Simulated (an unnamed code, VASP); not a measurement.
# Cross-check of MoP between VASP and the unnamed code

Wanted: the spread between two codes on one cell, functional and k mesh. The cell is taken from a series of runs on this material, whose earlier steps may have relaxed, scaled, displaced or heated it; both programs get it as it stands.

Main program and level: unnamed code; plane waves, with VASP 6.6.1 beside it; PBE with D3(BJ).

### 1. The structure

It takes space group P-6m2 (No. 187, hexagonal). The conventional cell has a = 3.199 Å, b = 3.199 Å, c = 3.175 Å, α = 90.00°, β = 90.00°, γ = 120.00°. Nearest to Mo lie 6 P at 2.44 Å. Nearest to P lie 6 Mo at 2.44 Å. Farther neighbours are not listed.

### 2. The unnamed code: relaxation of cell and atoms, PBE with D3(BJ)

The unnamed code runs on its default PAW (the set named soft_2) files.

The relaxed volume is the usual yardstick between codes: in a stiff, nearly cubic crystal its relative difference is about their pressure difference at one cell divided by the bulk modulus.

Input file input.yaml:

```yaml
crystal:
  lattice:
    - [3.1990345165, 0.0, 0.0]
    - [-1.5995172582, 2.7704451589, 0.0]
    - [0.0, 0.0, 3.1746658904]
  atoms:
    - { symbol: Mo, position: [0.0, 0.0, 0.0] }
    - { symbol: P, position: [0.3333333333, 0.6666666667, 0.5] }
kpoints:
  mp_grid: { grid: [15, 15, 12] }
hamiltonian:
  xc: pbe
  dispersion: d3bj
scf:
  occupations: { method: methfessel_paxton, width: 0.15 }
output:
  forces: true
  stress: true
  eigenvalues: true
relax:
  adjacent_minimum: "off"
  f_tol: 0.001
  max_steps: 60
  cell: { stress_tol: 0.01 }
```

Command:

```bash
> dft run input.yaml --threads 4 --pin off --max-ram 7168MiB --backend cpu --events-out ev --progress --plain --runs-dir out
```

Numbers of over 12 decimals in the logs are rounded to 6 here.

What it wrote:

```text
Engine: dft, aarch64-unknown-linux-gnu
Pseudopotentials: kind: paw
Pseudopotential: Mo, paw, valence charge 14, recommended cutoff 420 eV (normal), Mo.paw
Pseudopotential: P, paw, valence charge 5, recommended cutoff 420 eV (normal), P.paw
Functional definition: PBE
  parameter kappa = 0.804
  parameter beta = 0.066725
  exchange = pbe_x(kappa = kappa, mu = beta*pi^2/3)
  correlation = pbe_c(beta = beta)
Crystal: 2 atoms, lattice volume = 28.136 Å³
Basis set: ecut = 420 eV, 551 PW (Γ), exchange–correlation on 48×48×48 points (8 copies of the dense FFT grid, shifted against one another)
Bands: 14, of which v1, the nominal top of the filled ones, is band 10 counted from 1 (9 counted from 0)
Symmetry: 12 space group operations
Space group: P-6m2 (ITA 187), of the structure as read, at distance tolerance 3.0e-5 Å
k-points: 189 of 2700 (time reversal used)
Non-local potential: Mo, projectors of the file, l = 0: 3, l = 1: 2, l = 2: 2, l = 3: 1
Non-local potential: P, projectors of the file, l = 0: 2, l = 1: 2, l = 2: 2
PAW form: soft (Blöchl's): semilocal exchange-correlation on the pseudo side does not see the compensation charge
PAW one-centre angular grid: Mo, 590 points (default); XC on 64 Gauss nodes
PAW one-centre angular grid: P, 110 points (default); XC on 64 Gauss nodes
Initial density: superposition of atomic densities (neutral atoms: chi_scale 0, normalization atom), corrected by the library's trained network
Initial wavefunctions: pseudopotential atomic-orbital guess
Functional: x = pbe(κ = 0.804, μ = 0.219515), c = pbe(β = 0.066725)
SCF iter   1: F=—  HF=-5714.326331 eV  |F-HF|=—  |Δ(HF+E_count)|=         —  Δρ=6.90e-3  dr2=5.61e-3  ethr=1.77e-3  ⟨swp⟩=5.0  Hψ=15407  notcnv=0
preconditioner: auto → none  [metal: Δε(μ)=0.005 eV  Ē_g=8.974 eV  σ=0.150 eV  W_gap=0.03  n_scr=8 (ndim 8)  ℏωp=23.2 eV  f_vac=0.000  D(μ)=1.02/eV (n_scr^D=8)  sad-step TF]
SCF iter   2: F=—  HF=-5714.327279 eV  |F-HF|=—  |Δ(HF+E_count)|=   9.48e-4  S|Δr|=    0.00e0  Δρ=4.07e-3  dr2=2.33e-3  ethr=2.95e-5  ⟨swp⟩=1.0  Hψ=4168  notcnv=0
SCF iter   3: F=—  HF=-5714.327820 eV  |F-HF|=—  |Δ(HF+E_count)|=   5.41e-4  S|Δr|=    0.00e0  Δρ=3.05e-4  dr2=1.63e-5  ethr=1.23e-5  ⟨swp⟩=2.1  Hψ=3702  notcnv=0
SCF iter   4: F=—  HF=-5714.327821 eV  |F-HF|=—  |Δ(HF+E_count)|=   7.91e-7  S|Δr|=    0.00e0  Δρ=6.75e-5  dr2=7.95e-7  ethr=8.59e-8  ⟨swp⟩=2.0  Hψ=4316  notcnv=0
SCF iter   5: F=-5714.327821 eV  HF=-5714.327821 eV  |F-HF|=2.91e-9  |Δ(HF+E_count)|=   1.90e-7  S|Δr|=    0.00e0  Δρ=1.43e-5  dr2=4.36e-8  ethr=5.26e-10  ⟨swp⟩=6.4  Hψ=12282  notcnv=0
SCF 1 converged in 5 iterations: F = -5714.327821 eV  dr2 = 4.36e-8
  greatest PAW one-centre occupation: 0.998 electrons in one spin orbital (limit 2), on the Mo atom at site 0 (counted from 0), in its partial waves of l = 0
relax step   1: F+E_penalty+E_count = -5714.32782117 eV  Δ(F+E_penalty+E_count) = +0.000e0 eV  max|allowed force component| = 1.850e-17 eV/Å  Δτ_max = 0.0000 Å  P = -0.018 GPa  Ω = 28.136 Å³  (5 SCF iters, dr2 threshold 1.00e-7 eV, accepted)
[...]
relax step   2: F+E_penalty+E_count = -5714.32782218 eV  Δ(F+E_penalty+E_count) = -1.006e-6 eV  max|allowed force component| = 2.776e-17 eV/Å  Δτ_max = 0.0000 Å  P = +0.009 GPa  Ω = 28.132 Å³  energy of the carried Pulay correction = +1.060e-6 eV  (3 SCF iters, dr2 threshold 2.10e-9 eV, rejected (line search))
[...]
relax step   3: F+E_penalty+E_count = -5714.32782224 eV  Δ(F+E_penalty+E_count) = -1.069e-6 eV  max|allowed force component| = 4.626e-17 eV/Å  Δτ_max = 0.0000 Å  P = -0.001 GPa  Ω = 28.134 Å³  energy of the carried Pulay correction = +6.151e-7 eV  (5 SCF iters, accepted)
[...]
relax step   4: F+E_penalty+E_count = -5714.32782156 eV  Δ(F+E_penalty+E_count) = +6.865e-7 eV  max|allowed force component| = 3.701e-17 eV/Å  Δτ_max = 0.0000 Å  P = -0.001 GPa  Ω = 28.134 Å³  stress off target by 1.64e-3 GPa  SCF on the basis re-selected at this cell (its energy is not comparable with the rows above)  (4 SCF iters)
basis re-selected at this cell: Δ(F+E_penalty+E_count) = +6.865e-7 eV, ΔP = -0.000 GPa vs the last step (what re-selecting the basis moved, of the pressure what is left beyond the Pulay correction that the steps carried, after the strain that the cell walked since its last selection, with what the two solves' SCF thresholds leave and, on support functions, any second-order correction that the steps lacked; it is no m [...]
SCF converged after 4 iterations
Stability not checked: this state was not tested for a lower state beside it, because cold or Methfessel-Paxton smearing, or corrected tetrahedra, fill the levels in a way that the test cannot read (fill_not_monotonic; see scf.lower_state_search)
Free energy (F): -5714.327822 eV
Harris-Foulkes:  -5714.327822 eV  (|F-HF|=0.00e0)
Internal energy: -5714.326535 eV  (E = F + TS)
E sigma→0 (E₀):  -5714.327500 eV
Entropy (-TS):   -0.001287 eV (-0.643 meV/atom)
Fermi energy:    17.687171 eV
--- Per-component energies (eV) ---
  E_band       = -55.269866
  E_kinetic    = 518.961108
  E_local      = -1010.676398  (includes V_loc(G=0)·N_el)
  E_nonlocal   = 176.501063
  E_hartree    = 352.890734
  E_xc         = -248.082769
  E_vxc        = -293.990030  (∫ρ·V_xc dr)
  E_paw        = -3770.952531  (= ΣΔE_a)
  E_vpaw       = -151.847130  (= ΣTr[D̂ρ^β])
  E_aug_tail   = 0.000051  (compensation charges beyond the density's cutoff)
  E_ewald      = -1731.683166
  E_disp       = -1.284627  (pairwise vdW)
  E_smearing   = -0.001287  (= −TS)
  E_closure    = -0.000000  (closes the sum)
  Σ components = -5714.327822   (vs F -5714.327822, Δ=0.00e0)
--- Forces (eV/Å), atoms counted from 1 ---
  atom   1  Mo    -0.00000000    -0.00000000     0.00000000
  atom   2  P      0.00000000    -0.00000000     0.00000000
  max |Σ_I F_I| component: 9.25e-17 eV/Å
--- Stress (GPa, compression-positive) ---
       -0.001250       0.000000       0.000000
        0.000000      -0.001250       0.000000
        0.000000       0.000000      -0.001639
  P = ⅓ Tr σ = -0.0014 GPa (-0.014 kbar)
--- Band table (eV; the first three rows and the last of 189) ---
  k-point 0: bands = [... 6 lower, 14.3255, 14.3255, 16.9660, 17.9669, 17.9669, 21.9110, 21.9110, 23.3152]
  k-point 1: bands = [... 6 lower, 14.3793, 14.3793, 16.9126, 17.6728, 17.6728, 22.1456, 22.1456, 23.4067]
  k-point 2: bands = [... 6 lower, 14.5305, 14.5305, 16.9636, 17.0512, 17.0512, 22.3684, 22.3684, 23.6626]
  k-point 188: bands = [... 6 lower, 11.9077, 14.4186, 16.3222, 19.2833, 21.1362, 22.0248, 22.0413, 22.7523]
--- Relaxed structure (3 steps of the walk, 2 accepted, 1 SCFs on fresh bases) ---
  F+E_penalty+E_count = -5714.32782156 eV   max|allowed force component| = 3.701e-17 eV/Å   (the final SCF, on the basis selected at the relaxed cell)
  cell:  # Å, volume = 28.1337 Å³
    - [3.198784, -2.8865309391779763e-11, 0.0]
    - [-1.599392, 2.770228, 0.0]
    - [0.0, 0.0, 3.174868]
  atoms:
    - { symbol: Mo, position: [0, -3.700743415524894e-17, 0.0] }
    - { symbol: P, position: [0.333333, 0.666667, 0.5] }
```

Elapsed: 6.9 s, on 4 threads of Arm Neoverse V2, shared host; peak memory 0.42 GiB.

### 3. VASP: relaxation of cell and atoms, PBE with D3(BJ)

The same cell, functional, mesh and smearing now go to VASP, with its own data sets.

Lines of VASP's logs that name or quote its potential files are left out.

Input file INCAR:

```
SYSTEM = MoP
PREC = Accurate
ENCUT = 500
EDIFF = 1E-07
NELM = 120
ISMEAR = 1
SIGMA = 0.15
LREAL = .FALSE.
ALGO = Normal
GGA = PE
IVDW = 12
NBANDS = 15
LASPH = .TRUE.
LORBIT = 11
LWAVE = .FALSE.
LCHARG = .FALSE.
ISIF = 3
IBRION = 2
NSW = 80
EDIFFG = -0.005
GGA_COMPAT = .FALSE.
NELMIN = 4
```

Input file POSCAR:

```
MoP
1.0
    3.1990350000      0.0000000000      0.0000000000
   -1.5995170000      2.7704450000      0.0000000000
    0.0000000000      0.0000000000      3.1746660000
Mo P
1 1
Direct
    0.0000000000      0.0000000000      0.0000000000
    0.3333333333      0.6666666667      0.5000000000
```

Input file KPOINTS:

```
Automatic mesh
0
Gamma
15 15 12
0 0 0
```

Potentials, in the order of the species: Mo_sv and P (PBE family, release 64).

Command:

```bash
> mpirun -np 1 vasp_std
```

What it wrote:

```text
[banner, memory and clock lines left out]
running    1 mpi-ranks, on    1 nodes
 distrk:  each k-point on    1 cores,    1 groups
 distr:  one band on    1 cores,    1 groups

 POSCAR found type information on POSCAR MoP
 POSCAR found :  2 types and       2 ions
 LDA part: xc-table for (Slater+PW92), standard interpolation
 POSCAR, INCAR and KPOINTS ok, starting setup
 FFT: planning ... GRIDC
 FFT: planning ... GRID_SOFT
 FFT: planning ... GRID
 WAVECAR not read
 entering main loop
       N       E                     dE             d eps       ncg     rms          rms(c)
DAV:   1     0.115441266012E+03    0.11544E+03   -0.97813E+03  5685   0.117E+03
DAV:   2    -0.162227485328E+02   -0.13166E+03   -0.12848E+03  6993   0.323E+02
DAV:   3    -0.186251589759E+02   -0.24024E+01   -0.23808E+01  6888   0.418E+01
DAV:   4    -0.186362503986E+02   -0.11091E-01   -0.11088E-01  6972   0.325E+00
DAV:   5    -0.186363420379E+02   -0.91639E-04   -0.91638E-04  6979   0.280E-01    0.227E+01
DAV:   6    -0.176894450923E+02    0.94690E+00   -0.40143E+00  6209   0.170E+01    0.554E+00
DAV:   7    -0.176542394612E+02    0.35206E-01   -0.19355E-01  5810   0.380E+00    0.417E+00
DAV:   8    -0.176439475005E+02    0.10292E-01   -0.28253E-02  7217   0.140E+00    0.296E-01
DAV:   9    -0.176439053952E+02    0.42105E-04   -0.60841E-04  6286   0.239E-01    0.180E-01
DAV:  10    -0.176439392678E+02   -0.33873E-04   -0.20732E-04  6937   0.140E-01    0.289E-02
DAV:  11    -0.176439393234E+02   -0.55622E-07   -0.17040E-05  6391   0.399E-02    0.191E-02
DAV:  12    -0.176439389118E+02    0.41162E-06   -0.10762E-06  6972   0.839E-03    0.138E-03
DAV:  13    -0.176439387402E+02    0.17154E-06   -0.44312E-08  3458   0.206E-03    0.887E-04
DAV:  14    -0.176439387359E+02    0.43301E-08   -0.50318E-09  3052   0.631E-04
   1 F= -.18928125E+02 E0= -.18927701E+02  d E =-.189281E+02
 curvature:   0.00 expect dE= 0.000E+00 dE for cont linesearch  0.000E+00
 trial: gam= 0.00000 g(F)=  0.650E-43 g(S)=  0.339E-04 ort = 0.000E+00 (trialstep = 0.100E+01)
 search vector abs. value=  0.339E-04
 bond charge predicted
       N       E                     dE             d eps       ncg     rms          rms(c)
DAV:   1    -0.176464790705E+02   -0.25403E-02   -0.11826E-02  5817   0.124E+00    0.274E-01
DAV:   2    -0.176460095145E+02    0.46956E-03   -0.20317E-03  5782   0.429E-01    0.424E-02
DAV:   3    -0.176459705647E+02    0.38950E-04   -0.70542E-05  6167   0.610E-02    0.216E-02
DAV:   4    -0.176459623497E+02    0.82150E-05   -0.33115E-05  6118   0.497E-02    0.149E-02
DAV:   5    -0.176459617697E+02    0.57998E-06   -0.60692E-07  7203   0.694E-03    0.902E-03
DAV:   6    -0.176459607908E+02    0.97895E-06   -0.32453E-07  6069   0.425E-03    0.518E-04
DAV:   7    -0.176459607986E+02   -0.77957E-08   -0.14109E-08  2926   0.988E-04
   2 F= -.18928103E+02 E0= -.18927681E+02  d E =0.214858E-04
 trial-energy change:    0.000021  1 .order    0.000019   -0.000034    0.000072
 step:   0.2915(harm=  0.3200)  dis= 0.00000  next Energy=   -18.928130 (dE=-0.488E-05)
 bond charge predicted
       N       E                     dE             d eps       ncg     rms          rms(c)
DAV:   1    -0.176447969873E+02    0.11638E-02   -0.59331E-03  5817   0.878E-01    0.195E-01
DAV:   2    -0.176445586455E+02    0.23834E-03   -0.10110E-03  5782   0.303E-01    0.301E-02
DAV:   3    -0.176445404434E+02    0.18202E-04   -0.34787E-05  6139   0.430E-02    0.154E-02
DAV:   4    -0.176445378117E+02    0.26317E-05   -0.16531E-05  6125   0.352E-02    0.107E-02
DAV:   5    -0.176445387334E+02   -0.92167E-06   -0.29627E-07  7168   0.485E-03    0.640E-03
DAV:   6    -0.176445395791E+02   -0.84570E-06   -0.16062E-07  5651   0.301E-03    0.355E-04
DAV:   7    -0.176445395733E+02    0.58608E-08   -0.73352E-09  2905   0.724E-04
   3 F= -.18928130E+02 E0= -.18927706E+02  d E =-.471413E-05
 curvature:  -0.16 expect dE=-0.405E-07 dE for cont linesearch -0.382E-07
 trial: gam=-0.07651 g(F)=  0.367E-43 g(S)=  0.253E-06 ort = 0.284E-05 (trialstep = 0.858E+00)
 search vector abs. value=  0.165E-07
 reached required accuracy - stopping structural energy minimisation
```

Hardware: 1 MPI rank of Intel Xeon Platinum 8488C (Sapphire Rapids), shared host.

Parts of OUTCAR (step 3):

```text
ion  position               nearest neighbor table
   1  0.000  0.000  0.000-   2 2.44   2 2.44   2 2.44   2 2.44   2 2.44   2 2.44
   2  0.333  0.667  0.500-   1 2.44   1 2.44   1 2.44   1 2.44   1 2.44   1 2.44

  LATTYP: Found a hexagonal cell.
 ALAT       =     3.1990350000
 C/A-ratio  =     0.9923823903

 Subroutine GETGRP returns: Found 12 space group operations
 (whereof 12 operations were pure point group operations)

The static configuration has the point symmetry D_3h.

 Found    189 irreducible k-points:

   k-points           NKPTS =    189   k-points in BZ     NKDIM =    189   number of bands    NBANDS=     15

   dimension x,y,z NGX =    24 NGY =   24 NGZ =   24
   dimension x,y,z NGXF=    48 NGYF=   48 NGZF=   48

   ENCUT  =  500.0 eV  36.75 Ry    6.06 a.u.   5.83  5.83  5.79*2*pi/ulx,y,z

   NELECT =      19.0000    total number of electrons

 k-points in reciprocal lattice and weights: Automatic mesh
   0.00000000  0.00000000  0.00000000       0.000
   0.06666667  0.00000000  0.00000000       0.002
   0.13333333  0.00000000  0.00000000       0.002
   0.20000000  0.00000000  0.00000000       0.002
   0.26666667  0.00000000  0.00000000       0.002
   0.33333333  0.00000000  0.00000000       0.002
   0.40000000  0.00000000  0.00000000       0.002
   0.46666667  0.00000000  0.00000000       0.002
   0.06666667  0.06666667  0.00000000       0.002
[...]
0.33333333  0.26666667  0.50000000       0.004
   0.33333333  0.33333333  0.50000000       0.001

 Edisp (eV)   -1.28214

 average (electrostatic) potential at core
       1 -69.6247       2 -77.0478

 E-fermi :  12.2313

 k-point     1 :       0.0000    0.0000    0.0000
  band No.  band energies     occupation
    ...
      5      -1.8358      2.00000
      6       7.9269      2.00000
      7       8.8690      2.00000
      8       8.8690      2.00000
      9      11.5093      2.00000
     10      12.5124     -0.02351
     11      12.5124     -0.02350
     12      16.4531      0.00000
     13      16.4531      0.00000
     14      17.8681      0.00000
    ...

 k-point     2 :       0.0667    0.0000    0.0000
  band No.  band energies     occupation
    ...
      5      -1.7515      2.00000
      6       7.8967      2.00000
      7       8.7796      2.00000
      8       8.9423      2.00000
      9      11.0012      2.00000
     10      12.4772     -0.04249
     11      13.0848     -0.00000
     12      16.0816      0.00000
     13      16.2816      0.00000
     14      18.1701      0.00000
    ...

 k-point     3 :       0.1333    0.0000    0.0000
  band No.  band energies     occupation
    ...
      5      -1.5047      2.00000
      6       7.6695      2.00000
      7       8.6943      2.00000
      8       9.1554      2.00000
      9      10.2707      2.00000
     10      12.3799     -0.04828
     11      13.9954     -0.00000
     12      15.2739      0.00000
     13      15.8679      0.00000
     14      18.8676      0.00000
    ...

 Edisp (eV)   -1.28359

  Total       0.00199     0.00199     0.00162     0.00000     0.00000    -0.00000
  in kB       0.11304     0.11304     0.09205     0.00000     0.00000    -0.00000
  external pressure =        0.11 kB  Pullay stress =        0.00 kB

  energy-cutoff  :      500.00
  volume of cell :       28.15
      direct lattice vectors                 reciprocal lattice vectors
     3.199465439  0.000000000  0.000000000     0.312552212  0.180452085 -0.000000000
    -1.599732220  2.770817771  0.000000000    -0.000000000  0.360904283 -0.000000000
     0.000000000  0.000000000  3.175244590     0.000000000 -0.000000000  0.314936368

 POSITION                                       TOTAL-FORCE (eV/Angst)
 -----------------------------------------------------------------------------------
     -1.59973      2.77082      0.00000        -0.000000     -0.000000      0.000000
      0.00000      1.84721      1.58762         0.000000      0.000000     -0.000000
 -----------------------------------------------------------------------------------
    total drift:                               -0.000007     -0.000009      0.000000

  FREE ENERGIE OF THE ION-ELECTRON SYSTEM (eV)
  ---------------------------------------------------
  free  energy   TOTEN  =       -18.9281296209 eV

  energy  without entropy=      -18.9268580942  energy(sigma->0) =      -18.92770578

 reached required accuracy - stopping structural energy minimisation

 total charge
# of ion       s       p       d       tot
------------------------------------------
    1        2.278   6.201   4.158  12.638
    2        1.014   1.525   0.000   2.539
--------------------------------------------------
tot          3.292   7.726   4.158  15.177

[... 3 further parts left out ...]
```

The run keeps the 12 symmetry operations of its start, so it cannot find a distortion of lower symmetry.

### 4. Comparison

Known differences besides the potentials themselves: the cutoff is 420 eV in the unnamed code and 500 eV in VASP; the unnamed code adds a Pulay correction to the stress that steers its cell, VASP none. Total energies have different zeros and are not compared.

Both answers:

```tsv
quantity	unnamed code	VASP	difference
volume (Å³)	28.13	28.15	-0.05 %
edge a after relaxation, in the typed setting (Å)	3.199	3.200	-0.02 %
edge c after relaxation, in the typed setting (Å)	3.175	3.175	-0.01 %
```

### 5. Summary of results

| Property | Result |
| --- | --- |
| difference in volume (relaxation of cell and atoms, PBE with D3(BJ)) | -0.054 % |

**Reading.** The difference in volume is -0.054 % (relaxation of cell and atoms, PBE with D3(BJ)), within the 1.2 % picked in this series as the mark of a large difference, as far as the stopping tolerances let one tell. 1 further pair of this series is not shown here. Such differences can come from data sets, numerical settings and the points named under the comparisons, not from the functional's error against experiment.

[Lines on the potential files, build, host, timing and source positions are cut from VASP's logs without a mark.]

[Logs are printed without paths, hosts, clocks, repeated set-up lines and the standing remarks that a program may print on its own settings, such as how far it seeks lower states.]

[Hosts, paths, dates, database ids (printed as entryN), source tags and the programs' standing remarks are cut or masked in the printed files.]

[VASP runs that did not converge can be left out without a line of their own.]
